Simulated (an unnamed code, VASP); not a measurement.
# H8C4SO2 in two plane-wave programs

Wanted: the spread between two codes on one cell, functional and k mesh. Of the first pair: The structure shown is frame 67 of the unnamed code's trajectory.

Calculated with the unnamed code; plane waves, with VASP 6.6.1 beside it; PBE with D3(BJ).

### Step 1. Set-up

The cell holds 150 atoms: 20 O, 10 S, 40 C and 80 H. Its edges and angles: a = 11.656 Å, b = 11.656 Å, c = 11.656 Å, α = 90.0°, β = 90.0°, γ = 90.0°. As first built, before any earlier steps moved the atoms or strained the cell (in the runner's words): 10 sulfolane placed at random, at 1.26 g/cm^3; overlaps pushed apart, then 10 ps at 430 K with MMFF94 bonds, angles, torsions, charges and radii (Halgren, J. Comput. Chem. 17, 490 (1996)) in harmonic and 12-6 forms. Snapshot after 20 ps at 280 K and fixed volume.

### Step 2. The unnamed code: dynamics, PBE with D3(BJ)

The unnamed code runs on its default PAW (the set named soft_2) files.

One frame of this run of dynamics is then solved in both programs, so the motion causes no difference.

The input, input.yaml:

```yaml
crystal:
  lattice:
    - [11.6561, 0.0, 0.0]
    - [0.0, 11.6561, 0.0]
    - [0.0, 0.0, 11.6561]
  atoms:
    - { symbol: O, position: [0.11113, 0.03163, 0.14396] }
    - { symbol: S, position: [0.12834, 0.94703, 0.23391] }
    - { symbol: O, position: [0.24387, 0.91097, 0.2748] }
    - { symbol: C, position: [0.05357, 0.9977, 0.35773] }
    - { symbol: C, position: [0.95545, 0.91832, 0.38243] }
    - { symbol: C, position: [0.92586, 0.85006, 0.2733] }
    - { symbol: C, position: [0.0346, 0.82848, 0.20497] }
    - { symbol: H, position: [0.11374, 0.00496, 0.4256] }
    - { symbol: H, position: [0.02642, 0.08665, 0.34777] }
    - { symbol: H, position: [0.96488, 0.84967, 0.44082] }
    - { symbol: H, position: [0.87919, 0.96022, 0.41006] }
    - { symbol: H, position: [0.856, 0.89657, 0.23253] }
    - { symbol: H, position: [0.89313, 0.77001, 0.29887] }
    - { symbol: H, position: [0.07534, 0.74955, 0.22133] }
    - { symbol: H, position: [0.01266, 0.81916, 0.11422] }
    - { symbol: O, position: [0.72413, 0.37215, 0.30222] }
    - { symbol: S, position: [0.76948, 0.48168, 0.25659] }
    - { symbol: O, position: [0.89201, 0.49748, 0.23113] }
    - { symbol: C, position: [0.68924, 0.52185, 0.13256] }
    - { symbol: C, position: [0.65669, 0.64724, 0.15809] }
    - { symbol: C, position: [0.62904, 0.64763, 0.28559] }
    - { symbol: C, position: [0.72816, 0.59284, 0.34916] }
    - { symbol: H, position: [0.74215, 0.52932, 0.05836] }
    - { symbol: H, position: [0.61559, 0.46456, 0.125] }
    - { symbol: H, position: [0.72412, 0.70844, 0.13408] }
    - { symbol: H, position: [0.58664, 0.67112, 0.10215] }
    - { symbol: H, position: [0.54756, 0.60444, 0.30731] }
    - { symbol: H, position: [0.61628, 0.73275, 0.32274] }
    - { symbol: H, position: [0.80057, 0.65181, 0.35992] }
    - { symbol: H, position: [0.69729, 0.55481, 0.43003] }
[... 114 atom lines left out ...]
    - { symbol: H, position: [0.73426, 0.9824, 0.02646] }
    - { symbol: H, position: [0.88403, 0.99884, 0.02483] }
    - { symbol: H, position: [0.81658, 0.105, 0.21149] }
    - { symbol: H, position: [0.70641, 0.18017, 0.12108] }
    - { symbol: H, position: [0.89487, 0.30412, 0.1489] }
    - { symbol: H, position: [0.97724, 0.19111, 0.08444] }
kpoints:
  mp_grid: { grid: [1, 1, 1] }
hamiltonian:
  xc: pbe
  dispersion: d3bj
scf:
  occupations: { method: fixed }
output:
  forces: true
md:
  timestep: 0.5
  n_steps: 200
  ensemble: nve
  temperature: 280
  initial_velocities: maxwell_boltzmann
  seed: 6596
```

The run is started by

```sh
> dft run input.yaml --threads 4 --pin off --max-ram 8192MiB --backend cpu --events-out ev --progress --plain --runs-dir out
```

Numbers of over 12 decimals in the logs are rounded to 6 here.

The program printed:

```text
Warning: md: disabling space-group detection — thermal motion breaks the input geometry's symmetry, so no spatial operation reduces the k-mesh or symmetrises the density; time reversal is kept, so that k and −k are solved as one point where they differ and the mesh holds both, and exact exchange and, on two spinor components, a DFT+U term hold to it where the run has them: on two components no moment then forms, and  [...]
Engine: dft, aarch64-unknown-linux-gnu
Pseudopotentials: kind: paw
Pseudopotential: O, paw, valence charge 6, recommended cutoff 420 eV (normal), O.paw
Pseudopotential: S, paw, valence charge 6, recommended cutoff 420 eV (normal), S.paw
Pseudopotential: C, paw, valence charge 4, recommended cutoff 420 eV (normal), C.paw
Pseudopotential: H, paw, valence charge 1, recommended cutoff 420 eV (normal), H.paw
Functional definition: PBE
  parameter kappa = 0.804
  parameter beta = 0.066725
  exchange = pbe_x(kappa = kappa, mu = beta*pi^2/3)
  correlation = pbe_c(beta = beta)
Crystal: 150 atoms, lattice volume = 1583.652 Å³
Basis set: ecut = 420 eV, 31103 PW (Γ), exchange–correlation on 160×160×160 points (8 copies of the dense FFT grid, shifted against one another)
Bands: 360, of which v1, the nominal top of the filled ones, is band 210 counted from 1 (209 counted from 0)
Symmetry: 1 space group operations
k-points: 1
Non-local potential: O, projectors of the file, l = 0: 2, l = 1: 2, l = 2: 1
Non-local potential: S, projectors of the file, l = 0: 2, l = 1: 2, l = 2: 2
Non-local potential: C, projectors of the file, l = 0: 2, l = 1: 2, l = 2: 1
Non-local potential: H, projectors of the file, l = 0: 2, l = 1: 1
PAW form: soft (Blöchl's): semilocal exchange-correlation on the pseudo side does not see the compensation charge
PAW one-centre angular grid: O, 110 points (default); XC on 64 Gauss nodes
PAW one-centre angular grid: S, 110 points (default); XC on 64 Gauss nodes
PAW one-centre angular grid: C, 110 points (default); XC on 64 Gauss nodes
PAW one-centre angular grid: H, 110 points (default); XC on 64 Gauss nodes
Initial density: superposition of atomic densities (neutral atoms: chi_scale 0, normalization atom), corrected by the library's trained network
Initial wavefunctions: pseudopotential atomic-orbital guess
Functional: x = pbe(κ = 0.804, μ = 0.219515), c = pbe(β = 0.066725)
SCF iter   1: F=—  HF=-31680.931226 eV  |F-HF|=—  |Δ(HF+E_count)|=         —  Δρ=7.07e-3  dr2=1.01e0  ethr=1.77e-3  ⟨swp⟩=5.0  Hψ=1207  notcnv=0  defer=147
preconditioner: auto → Resta (q_TF=auto, 2.187 Å⁻¹)  ε∞=2.4  [insulator: Δε(μ)=5.683 eV  Ē_g=15.997 eV  n_scr=256 (ndim 8)  ℏωp=19.1 eV  f_vac=0.227  ε∞_Penn≈2.4]
SCF iter   2: F=—  HF=-31680.661090 eV  |F-HF|=—  |Δ(HF+E_count)|=   2.70e-1  Δρ=4.05e-3  dr2=1.79e-1  ethr=2.41e-4  ⟨swp⟩=3.0  Hψ=568  notcnv=0  defer=148
SCF iter   3: F=—  HF=-31680.646287 eV  |F-HF|=—  |Δ(HF+E_count)|=   1.48e-2  Δρ=1.53e-3  dr2=4.56e-2  ethr=4.26e-5  ⟨swp⟩=3.0  Hψ=427  notcnv=0  defer=60
automatic band count: iteration 3 solves 272 bands in place of 360: the levels show a gap, and the empty bands left out lie too high to hold charge; the band table lists the bands solved (type scf.n_extra_bands for more)
SCF iter   4: F=—  HF=-31680.647185 eV  |F-HF|=—  |Δ(HF+E_count)|=   8.98e-4  Δρ=7.77e-4  dr2=1.22e-2  ethr=1.08e-5  ⟨swp⟩=5.0  Hψ=417  notcnv=0  defer=60
SCF iter   5: F=—  HF=-31680.646070 eV  |F-HF|=—  |Δ(HF+E_count)|=   1.12e-3  Δρ=2.41e-4  dr2=1.34e-3  ethr=2.90e-6  ⟨swp⟩=3.0  Hψ=412  notcnv=0  defer=60
SCF iter   6: F=—  HF=-31680.645939 eV  |F-HF|=—  |Δ(HF+E_count)|=   1.31e-4  Δρ=1.31e-4  dr2=2.85e-4  ethr=3.20e-7  ⟨swp⟩=2.0  Hψ=425  notcnv=0  defer=60
SCF iter   7: F=—  HF=-31680.645877 eV  |F-HF|=—  |Δ(HF+E_count)|=   6.21e-5  Δρ=2.95e-5  dr2=1.60e-5  ethr=6.79e-8  ⟨swp⟩=2.0  Hψ=423  notcnv=0  defer=60
SCF iter   8: F=—  HF=-31680.645878 eV  |F-HF|=—  |Δ(HF+E_count)|=   1.47e-6  Δρ=1.76e-5  dr2=4.92e-6  ethr=3.81e-9  ⟨swp⟩=2.0  Hψ=482  notcnv=0  defer=60
SCF iter   9: F=—  HF=-31680.645878 eV  |F-HF|=—  |Δ(HF+E_count)|=   3.03e-7  Δρ=6.73e-6  dr2=6.94e-7  ethr=1.17e-9  ⟨swp⟩=2.0  Hψ=424  notcnv=0  defer=60
SCF iter  10: F=-31680.645878 eV  HF=-31680.645878 eV  |F-HF|=3.43e-8  |Δ(HF+E_count)|=   1.74e-8  Δρ=2.24e-6  dr2=7.22e-8  ethr=2.38e-11  ⟨swp⟩=3.0  Hψ=1020  notcnv=0
SCF 1 converged in 10 iterations: F = -31680.645878 eV  dr2 = 7.22e-8
  greatest PAW one-centre occupation: 0.882 electrons in one spin orbital (limit 2), on the O atom at site 137 (counted from 0), in its partial waves of l = 0
[...]
--- Per-component energies (eV) ---
  E_band       = -3030.175834
  E_kinetic    = 9434.955820
  E_local      = -28875.528127  (includes V_loc(G=0)·N_el)
  E_nonlocal   = 2444.567728
  E_hartree    = 10580.835872
  E_xc         = -5108.550904
  E_vxc        = -6091.982513  (∫ρ·V_xc dr)
  E_paw        = -13191.109691  (= ΣΔE_a)
  E_vpaw       = -1103.803650  (= ΣTr[D̂ρ^β])
  E_aug_tail   = -0.061195  (compensation charges beyond the density's cutoff)
  E_ewald      = -6956.804167
  E_disp       = -9.209221  (pairwise vdW)
  E_smearing   = -0.000000  (= −TS)
  E_closure    = -0.000000  (closes the sum)
  Σ components = -31680.903885   (vs F -31680.903885, Δ=0.00e0)
--- Forces (eV/Å), atoms counted from 1 ---
  atom   1  O      0.24211747     1.01535765    -1.24458906
  atom   2  S      2.14129951     0.00969005     1.91728932
  atom   3  O     -1.23203900     0.25973425    -0.80210269
  atom   4  C      0.77425071    -1.50797310     1.71519732
  atom   5  C     -0.42970784    -1.15816321    -1.66686896
  atom   6  C      1.05274179     0.73102133     0.58106538
  atom   7  C     -1.42642755     0.15107258     0.97478082
  atom   8  H     -0.72099846    -0.46337364    -0.89162447
  atom   9  H     -0.51121206     0.45428524    -0.61220405
  atom  10  H      0.59898731     0.44555567     0.22478184
  atom  11  H     -0.49086501     0.28291995     0.24640286
  atom  12  H     -0.13423219     0.36938083    -0.52002637
  atom  13  H      0.31332906    -0.26558836     0.19791499
  atom  14  H      0.06106862    -0.57277170     0.45608599
  atom  15  H     -0.42996942    -0.00513161    -0.79076462
  atom  16  O      0.05212833    -1.20062363     0.42316556
  atom  17  S     -2.19951577     0.62329540    -0.20221696
  atom  18  O      2.96104535     0.33149356    -0.38141319
  atom  19  C     -0.70119900     0.55397639     0.98233667
  atom  20  C      0.25772957    -0.88036150     0.90828742
  atom  21  C      0.00577078    -1.51473339    -1.44788274
  atom  22  C     -0.04670227     2.00889941    -1.08764490
  atom  23  H     -0.07226791     0.13923961    -0.13206638
  atom  24  H     -0.13637841    -0.60882088    -0.09081813
[...]
atom 143  H     -0.76539099     0.55493647    -0.18442410
  atom 144  H      0.71076499    -0.43513593    -0.66235318
  atom 145  H     -0.36296781     0.49048393    -0.32645485
  atom 146  H     -0.11366216     0.39056707     0.09272804
  atom 147  H      0.13421360     0.83006993    -1.10035609
  atom 148  H      0.11871821    -0.75524006    -0.28956113
  atom 149  H     -0.19337449     0.25897844    -0.18219312
  atom 150  H     -0.41545188     0.57024461    -0.87717798
  max |Σ_I F_I| component: 5.20e-5 eV/Å
--- MD trajectory: 200 steps, t = 0.0 → 100.0 fs ---
  final state: T = 293.1 K   F+E_penalty+E_count = -31680.90388482 eV   E_kin = 5.645750 eV
  conserved energy: peak-to-peak 1.358e-2 eV (9.055e-5 eV/atom) over 100.0 fs
```

Run time: 24 min. Hardware: 4 threads of Arm Neoverse V1, shared host; peak memory 1.7 GiB.

### Step 3. VASP: single point, PBE with D3(BJ), pair 1

The same cell, functional and mesh now go to VASP, with its own data sets.

Lines of VASP's logs that name or quote its potential files are left out.

The input, INCAR:

```
SYSTEM = H8C4SO2
PREC = Accurate
ENCUT = 520
EDIFF = 1E-06
NELM = 120
ISMEAR = 0
SIGMA = 0.01
LREAL = Auto
ALGO = Normal
GGA = PE
IVDW = 12
NBANDS = 315
LORBIT = 11
LWAVE = .FALSE.
LCHARG = .FALSE.
ISIF = 2
LASPH = .TRUE.
GGA_COMPAT = .FALSE.
EFERMI = MIDGAP
```

The input, POSCAR:

```
H8C4SO2
1.0
   11.6561000000      0.0000000000      0.0000000000
    0.0000000000     11.6561000000      0.0000000000
    0.0000000000      0.0000000000     11.6561000000
O S C H
20 10 40 80
Direct
    0.1302322389      0.0295982361      0.1398409417
    0.2387419463      0.9088374328      0.2737279193
    0.7441425520      0.3665462719      0.3047674608
    0.8971525639      0.4917082043      0.2362539786
    0.9257298753      0.6451214386      0.5629927677
    0.7207728142      0.6291555495      0.6201817074
    0.2016369111      0.2152177830      0.4381396865
    0.2156124261      0.3670181278      0.5906435257
    0.2634157222      0.6335738369      0.1623699179
    0.4321771433      0.5146404029      0.0894124107
    0.1408532871      0.8590609209      0.6012045195
    0.1686155747      0.6854179357      0.7091051038
    0.6649308088      0.9243143075      0.3010698261
    0.6179596949      0.9341460694      0.5064730056
    0.4450631000      0.1963864414      0.6555451652
    0.6484158509      0.2244918969      0.7073978432
    0.5796793095      0.9487221283      0.8737313510
    0.4899752061      0.0721510625      0.0146532717
    0.9441408361      0.2759241942      0.8801400125
    0.7568226079      0.3469856985      0.9311948250
    0.1295030070      0.9522138623      0.2402604645
    0.7738265801      0.4795943755      0.2616312489
    0.8392343923      0.6622283611      0.6510925610
    0.1462581824      0.2898224964      0.5230651762
    0.3061315534      0.5226962706      0.1167972135
    0.2039361364      0.7540515267      0.6130695516
    0.6046190407      0.9849864020      0.3947632570
    0.5349130498      0.2714887484      0.6976604525
    0.4720446805      0.9784147356      0.9342490198
    0.8348761593      0.2519968085      0.9360249140
[... 114 atom lines left out ...]
    0.7217765805      0.9783718396      0.0282856187
    0.8807148189      0.9991935553      0.0248453599
    0.8322852412      0.0877223085      0.2090493390
    0.7081356543      0.1494324860      0.1527097400
    0.8481481799      0.3054280591      0.1344789424
    0.9656574669      0.2091265518      0.0857576719
```

The input, KPOINTS:

```
Automatic mesh
0
Gamma
1 1 1
0 0 0
```

PAW data sets: O, S, C and H (PBE family, release 64).

The run is started by

```sh
> export OMP_NUM_THREADS=3
> mpirun -np 1 vasp_gam
```

The program printed:

```text
[banner, memory and clock lines left out]
running    1 mpi-ranks, on    1 nodes
[...]
Offloading initialized ...    1 GPUs detected
[...]
LDA part: xc-table for (Slater+PW92), standard interpolation
 POSCAR, INCAR and KPOINTS ok, starting setup
[...]
entering main loop
       N       E                     dE             d eps       ncg     rms          rms(c)
DAV:   1     0.312859917448E+04    0.31286E+04   -0.22132E+05   646   0.124E+03
DAV:   2    -0.561617111040E+03   -0.36902E+04   -0.35068E+04   785   0.291E+02
DAV:   3    -0.909323326089E+03   -0.34771E+03   -0.34451E+03   796   0.921E+01
DAV:   4    -0.917368045947E+03   -0.80447E+01   -0.80049E+01   804   0.156E+01
[...]
DAV:  18    -0.825277988826E+03    0.29341E-05   -0.11468E-05   788   0.832E-03    0.789E-03
DAV:  19    -0.825277987224E+03    0.16020E-05   -0.13395E-06   596   0.538E-03    0.330E-03
DAV:  20    -0.825277986927E+03    0.29766E-06   -0.17128E-06   556   0.335E-03
   1 F= -.83448861E+03 E0= -.83448861E+03  d E =0.000000E+00
```

Parts of OUTCAR (step 3):

```text
  FREE ENERGIE OF THE ION-ELECTRON SYSTEM (eV)
  ---------------------------------------------------
  free  energy   TOTEN  =      -834.4886088799 eV

  energy  without entropy=     -834.4886088799  energy(sigma->0) =     -834.48860888
```

The run ends at a pressure of 0.45 GPa, with forces up to 3.0 eV/Å.

### Step 4. Differences

Known differences besides the potentials themselves: fixed occupations in the unnamed code, narrow Gaussian smearing in VASP; the cutoff is 420 eV in the unnamed code and 520 eV in VASP (PREC = Accurate, projectors in real space). Total energies have different zeros and are not compared.

Forces on 10 of the 150 atoms, those with the largest forces and the largest differences (eV/Å; atoms numbered as in POSCAR):

| atom | unnamed code x, y, z | VASP x, y, z |
| --- | --- | --- |
| O2 | 1.950, -0.607, 1.249 | 1.612, -0.463, 1.142 |
| O11 | -0.362, 1.964, -0.490 | -0.193, 1.680, -0.452 |
| O20 | -1.881, 0.850, -0.275 | -1.666, 0.599, -0.263 |
| S21 | -1.370, 1.727, -1.819 | -1.054, 1.662, -1.833 |
| S30 | 1.638, -0.786, 1.900 | 1.623, -0.492, 1.801 |
| C39 | -2.372, 1.138, 0.318 | -2.376, 1.139, 0.323 |
| C45 | -1.828, -1.532, 0.926 | -1.845, -1.534, 0.906 |
| C51 | 2.333, 0.693, -0.785 | 2.322, 0.709, -0.750 |
| C60 | 0.434, -2.821, 0.311 | 0.414, -2.805, 0.310 |
| H129 | 0.951, 2.791, -0.674 | 0.958, 2.796, -0.678 |

The forces differ by 65 meV/Å r.m.s., which is 8.5 % of the r.m.s. force of 0.759 eV/Å (both taken over all components).

### Step 5. The unnamed code: dynamics, PBE with D3(BJ)

One frame of this run of dynamics is then solved in both programs, so the motion causes no difference.

The structure compared here is frame 134 of the unnamed code's trajectory.

This is the run of step 2 again, met here at its other cell.

### Step 6. VASP: single point, PBE with D3(BJ), pair 2

The same cell, functional and mesh now go to VASP, with its own data sets.

INCAR is that of step 3.

The input, POSCAR:

```
H8C4SO2
1.0
   11.6561000000      0.0000000000      0.0000000000
    0.0000000000     11.6561000000      0.0000000000
    0.0000000000      0.0000000000     11.6561000000
O S C H
20 10 40 80
Direct
    0.1405873320      0.0333216084      0.1376875627
    0.2395226534      0.9127667058      0.2895222244
    0.7473340139      0.3733581558      0.3156630434
    0.8997263236      0.5022691981      0.2349156236
    0.9186262987      0.6503633291      0.5649488251
    0.7195374096      0.6314204580      0.6374430556
    0.2014824856      0.2235138683      0.4273985295
    0.2183148738      0.3666406431      0.5837286914
    0.2775113460      0.6395449593      0.1610658797
    0.4297149132      0.5114746785      0.0830466451
    0.1452973121      0.8708744777      0.6027659337
    0.1718327743      0.6855294653      0.7099115485
    0.6710477776      0.9283207934      0.3096232874
    0.6036581704      0.9344549206      0.5123754944
    0.4309932139      0.1939842657      0.6464340560
    0.6387814106      0.2185379329      0.6956100239
    0.5649059291      0.9279089919      0.8771458721
    0.4841156133      0.0748964062      0.0216024228
    0.9430169611      0.2691208895      0.8709688489
    0.7435934832      0.3393502115      0.9209769992
    0.1347277391      0.9556112250      0.2361338698
    0.7809473151      0.4816104872      0.2654146756
    0.8406328017      0.6551934180      0.6621683067
    0.1457091137      0.2881238150      0.5182694040
    0.3093144362      0.5209804308      0.1201259426
    0.1960432735      0.7586585565      0.6130438140
    0.5978586320      0.9781230429      0.3976716054
    0.5248753871      0.2642822213      0.6899992279
    0.4682097786      0.9797530907      0.9395509647
    0.8393373427      0.2581909901      0.9360592308
[... 114 atom lines left out ...]
    0.7256715368      0.9689261417      0.0226319266
    0.8804059677      0.9999914208      0.0197750534
    0.8252588773      0.0750165150      0.1961719615
    0.7006374345      0.1533874967      0.1348392687
    0.8367635830      0.2978354681      0.1449970402
    0.9550192603      0.2082171567      0.1082180146
```

KPOINTS is that of step 3.

The program printed:

```text
[... set-up lines as in an earlier step ...]
 entering main loop
       N       E                     dE             d eps       ncg     rms          rms(c)
DAV:   1     0.312814606963E+04    0.31281E+04   -0.22122E+05   646   0.124E+03
DAV:   2    -0.561689286944E+03   -0.36898E+04   -0.35146E+04   793   0.291E+02
DAV:   3    -0.907790306152E+03   -0.34610E+03   -0.34301E+03   780   0.921E+01
DAV:   4    -0.915796374217E+03   -0.80061E+01   -0.79647E+01   796   0.155E+01
[...]
DAV:  18    -0.825595832993E+03    0.39924E-05   -0.12222E-05   788   0.937E-03    0.945E-03
DAV:  19    -0.825595831231E+03    0.17613E-05   -0.29062E-06   676   0.637E-03    0.433E-03
DAV:  20    -0.825595831062E+03    0.16938E-06   -0.19369E-06   652   0.301E-03
   1 F= -.83480717E+03 E0= -.83480717E+03  d E =0.000000E+00
```

From OUTCAR (step 6):

```text
  FREE ENERGIE OF THE ION-ELECTRON SYSTEM (eV)
  ---------------------------------------------------
  free  energy   TOTEN  =      -834.8071736497 eV

  energy  without entropy=     -834.8071736497  energy(sigma->0) =     -834.80717365
```

The run ends at a pressure of -0.04 GPa, with forces up to 4.2 eV/Å.

[end of part 1 of 2]

[Lines on the potential files, build, host, timing and source positions are cut from VASP's logs without a mark.]

[Logs are printed without paths, hosts, clocks, repeated set-up lines and the standing remarks that a program may print on its own settings, such as how far it seeks lower states.]

[Hosts, paths, dates, database ids (printed as entryN), source tags and the programs' standing remarks are cut or masked in the printed files.]

[VASP runs that did not converge can be left out without a line of their own.]

[The MMFF94 radii named for the starting cell were scaled by 0.96; in molecules described by MMFF94, hydrogen bound to N, O or S took a small fixed 12-6 site in their place.]
